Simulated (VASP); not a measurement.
# MgO (Fm-3m) in VASP: single point with PBE0

Aim: the single point of MgO with PBE0.

Everything below comes from runs of VASP 6.6.1. Logs are shortened: lines on timing, memory, paths and dates and some standing lists are left out, and cuts for length are marked.

## Step 1: The cell of the first run

Symmetry: Fm-3m, No. 225, cubic system. The conventional cell has a = 4.202 Å, b = 4.202 Å, c = 4.202 Å, α = 90.00°, β = 90.00°, γ = 90.00°. Within 2.8 Å of Mg (site symmetry m-3m) lie 6 O at 2.10 Å. O (site symmetry m-3m) has 6 Mg at 2.10 Å within 2.8 Å.

## Step 2: Single point, PBE0

File POSCAR:

```
MgO
1.0
    4.2018434800      0.0000000000      0.0000000000
    0.0000000000      4.2018434800      0.0000000000
    0.0000000000      0.0000000000      4.2018434800
Mg O
4 4
Direct
    0.0000000000      0.0000000000      0.0000000000
    0.0000000000      0.5000000000      0.5000000000
    0.5000000000      0.0000000000      0.5000000000
    0.5000000000      0.5000000000      0.0000000000
    0.0000000000      0.0000000000      0.5000000000
    0.0000000000      0.5000000000      0.0000000000
    0.5000000000      0.0000000000      0.0000000000
    0.5000000000      0.5000000000      0.5000000000
```

File INCAR.step1:

```
SYSTEM = MgO
PREC = Accurate ; ENCUT = 520
EDIFF = 1E-5 ; ISMEAR = 0
SIGMA = 0.01 ; LREAL = .False.
LASPH = .True. ; NELM = 100
ALGO = Normal ; ISIF = 2
LWAVE = .True. ; GGA = PE
NBANDS = 26 ; LUSENCCL = .False.
```

File INCAR.step2:

```
SYSTEM = MgO
PREC = Accurate ; ENCUT = 520
EDIFF = 1E-7 ; ISMEAR = 0
SIGMA = 0.01 ; LREAL = .False.
LASPH = .True. ; NELM = 100
ALGO = Normal ; ISIF = 2
LWAVE = .False. ; LCHARG = .True.
GGA = PE ; LHFCALC = .True.
AEXX = 0.25 ; PRECFOCK = Fast
LELF = .True. ; LVHAR = .True.
ISTART = 1 ; NBANDS = 26
LUSENCCL = .False.
```

File KPOINTS:

```
Automatic mesh
0
Gamma
  3 3 3
  0.25 0.25 0.25
```

Potentials or basis: VASP PAW PBE potentials, release 64 (Mg, O).

The run is started by

```sh
> cat potpaw_PBE.64/Mg/POTCAR potpaw_PBE.64/O/POTCAR > POTCAR
> cp INCAR.step1 INCAR
> mpirun -np 1 vasp_std > vasp.out
> cp INCAR.step2 INCAR
> mpirun -np 1 vasp_std > vasp.out
```

OUTCAR:

```text
SYSTEM = MgO
   PREC = Accurate
   ENCUT = 520
   EDIFF = 1E-7
   ISMEAR = 0
   LREAL = .False.
   LASPH = .True.
   NELM = 100
   ISIF = 2
   GGA = PE
   LHFCALC = .True.
   AEXX = 0.25
   PRECFOCK = Fast
   ISTART = 1

 ion  position               nearest neighbor table
   1  0.000  0.000  0.000-   5 2.10   6 2.10   7 2.10   5 2.10   6 2.10   7 2.10   2 2.97   3 2.97
                             2 2.97   2 2.97   4 2.97   3 2.97   2 2.97   3 2.97   4 2.97   4 2.97
   2  0.000  0.500  0.500-   5 2.10   6 2.10   8 2.10   6 2.10   5 2.10   8 2.10   1 2.97   4 2.97
                             1 2.97   1 2.97   3 2.97   3 2.97   1 2.97   3 2.97   4 2.97   4 2.97
   3  0.500  0.000  0.500-   5 2.10   7 2.10   8 2.10   7 2.10   8 2.10   5 2.10   1 2.97   4 2.97
                             1 2.97   2 2.97   4 2.97   2 2.97   4 2.97   1 2.97   2 2.97   4 2.97
   4  0.500  0.500  0.000-   6 2.10   7 2.10   8 2.10   8 2.10   7 2.10   6 2.10   2 2.97   3 2.97
                             1 2.97   1 2.97   3 2.97   2 2.97   3 2.97   1 2.97   2 2.97   3 2.97
   5  0.000  0.000  0.500-   1 2.10   2 2.10   3 2.10   1 2.10   2 2.10   3 2.10
   6  0.000  0.500  0.000-   1 2.10   2 2.10   4 2.10   2 2.10   1 2.10   4 2.10
   7  0.500  0.000  0.000-   1 2.10   3 2.10   4 2.10   3 2.10   4 2.10   1 2.10
   8  0.500  0.500  0.500-   2 2.10   3 2.10   4 2.10   4 2.10   3 2.10   2 2.10

  LATTYP: Found a simple cubic cell.
 ALAT       =     4.2018434800

  Lattice vectors:

 A1 = (   4.2018434800,   0.0000000000,   0.0000000000)
 A2 = (   0.0000000000,   4.2018434800,   0.0000000000)
 A3 = (   0.0000000000,   0.0000000000,   4.2018434800)

Analysis of symmetry for initial positions (statically):
=====================================================================
 Subroutine PRICEL returns following result:

  LATTYP: Found a face centered cubic cell.
 ALAT       =     4.2018434800

  Lattice vectors:

 A1 = (   2.1009217400,  -2.1009217400,   0.0000000000)
 A2 = (   2.1009217400,   0.0000000000,   2.1009217400)
 A3 = (   0.0000000000,  -2.1009217400,   2.1009217400)

   4 primitive cells build up your supercell.

 Routine SETGRP: Setting up the symmetry group for a
 simple cubic supercell.

 Subroutine GETGRP returns: Found 48 space group operations
 (whereof 48 operations were pure point group operations)
 out of a pool of 48 trial point group operations.

The static configuration has the point symmetry O_h .

[... 117 lines left out ...]
   PSTRESS=    0.0 pullay stress
   NELECT =      32.0000    total number of electrons
   NUPDOWN=      -1.0000    fix difference up-down
   EMIN   =  10.00;   EMAX   =-10.00  energy-range for DOS
   EFERMI =   0.00;   METHOD = LEGACY
   ISMEAR =     0;   SIGMA  =   0.01  broadening in eV -4-tet -1-fermi 0-gaus
   EFERMI_NEDOS =   21; number of points for ismear=-14 and -15
   IALGO  =     38    algorithm
   IMIX   =      1    mixing-type and parameters
     AMIX     =   0.40;   BMIX     =  1.00
     AMIX_MAG =   1.60;   BMIX_MAG =  1.00
  volume/ion in A,a.u.               =       9.27        62.58
  Fermi-wavevector in a.u.,A,eV,Ry     =   1.236949  2.337494 20.817480  1.530042
  Thomas-Fermi vector in A             =   2.371536
   LORBIT       =      0    0 simple, 1 ext, 2 COOP (PROOUT), +10 PAW based schemes
   GGA     = PE    functional components
   LHFCALC =     T    Hartree Fock is set to
   PRECFOCK=fast      Normal, Fast or Accurate (Low or Medium for compatibility)
   ENCUT4O =  -1.0   cutoff for four orbital integrals eV
   NKREDX  =     1    reduce k-point grid by
   NKREDY  =     1    reduce k-point grid by
   NKREDZ  =     1    reduce k-point grid by
   AEXX    =    0.2500 exact exchange contribution
   HFSCREEN=    0.0000 screening length (either q_TF or 0.3 A-1)
   HFSCREENC=   0.0000 screening length for correlation (either q_TF or 0.3 A-1)
   ENCUTFOCK=  -1.0 apply spherical cutoff to Coloumb kernel
   IVDW    =     0    specifies the selected vdW correction
   LEPSILON=     F    determine dielectric tensor
   LRPA    =     F    only Hartree local field effects (RPA)
 non-spin polarized calculation
 Gauss-broadening in eV      SIGMA  =   0.01
  energy-cutoff  :      520.00
  volume of cell :       74.19
 maximum number of plane-waves:      2005
  NGX = 18; NGY = 18; NGZ = 18

 number of electron      31.9999993 magnetization

 Free energy of the ion-electron system (eV)
  ---------------------------------------------------
  ext. energy  EPLUGINS =         0.00000000
  ---------------------------------------------------
  free energy    TOTEN  =       -59.14478171 eV

  energy without entropy =      -59.14478171  energy(sigma->0) =      -59.14478171

 E-fermi :   1.5978     XC(G=0):  -8.7216

 val. band max:        1.5459724193   @ k =   0.0833   0.0833   0.0833
 cond. band min:       9.3218104689   @ k =   0.0833   0.0833   0.0833
 fundamental gap:      7.7758380496
 Fermi energy:         1.5977999401

 k-point     1 :       0.0833    0.0833    0.0833
  band No.  band energies     occupation
      1     -17.2081      2.00000
      2     -15.6609      2.00000
      3     -15.6609      2.00000
      4     -15.6609      2.00000
      5      -2.7347      2.00000
      6      -2.7347      2.00000
[... 279 lines left out ...]
     25      17.7724      0.00000
     26      17.7724      0.00000

------------------------ aborting loop because EDIFF is reached ----------------------------------------

  FORCE on cell =-STRESS in cart. coord.  units (eV):
  Direction    XX          YY          ZZ          XY          YZ          ZX
  --------------------------------------------------------------------------------------
  -------------------------------------------------------------------------------------
  Total       -0.1434482     -0.1434482     -0.1434482     -0.0000000     -0.0000000      0.0000000
  in kB       -3.0980334     -3.0980334     -3.0980334     -0.0000000     -0.0000000      0.0000000
  external PRESSURE =      -3.0980334 kB  Pullay stress =       0.0000000 kB

 VOLUME and BASIS-vectors are now :
 -----------------------------------------------------------------------------
  energy-cutoff  :      520.00
  volume of cell :       74.19
      direct lattice vectors                 reciprocal lattice vectors
     4.201843480  0.000000000  0.000000000     0.237990778  0.000000000  0.000000000
     0.000000000  4.201843480  0.000000000     0.000000000  0.237990778  0.000000000
     0.000000000  0.000000000  4.201843480     0.000000000  0.000000000  0.237990778

 POSITION                                       TOTAL-FORCE (eV/Angst)
 -----------------------------------------------------------------------------------
      0.00000      0.00000      0.00000         0.000000      0.000000     -0.000000
      0.00000      2.10092      2.10092         0.000000      0.000000      0.000000
      2.10092      0.00000      2.10092         0.000000     -0.000000      0.000000
      2.10092      2.10092      0.00000        -0.000000      0.000000      0.000000
      0.00000      0.00000      2.10092         0.000000     -0.000000      0.000000
      0.00000      2.10092      0.00000        -0.000000     -0.000000     -0.000000
      2.10092      0.00000      0.00000        -0.000000      0.000000      0.000000
      2.10092      2.10092      2.10092         0.000000      0.000000     -0.000000
 -----------------------------------------------------------------------------------
    total drift:                                0.000000      0.000000     -0.000000

  FREE ENERGIE OF THE ION-ELECTRON SYSTEM (eV)
  ---------------------------------------------------
  free  energy   TOTEN  =       -59.1447817110 eV

  energy  without entropy=      -59.1447817110  energy(sigma->0) =      -59.14478171
```

Run time: 26 min. Hardware: 1 × NVIDIA H100 80GB with 1 thread of Intel Xeon Platinum 8481C at 2.70GHz (Sapphire Rapids), shared host; peak memory 1.1 GiB.

Results:

* Free energy: -59.1448 eV
* Pressure: -0.3 GPa
* Band gap on the k mesh: 7.78 eV

Caveat: the PAW data sets were made with another functional, which shifts forces and pressure a little; a shifted mesh leaves out Γ, where band edges can lie. A k mesh can miss the band edges.
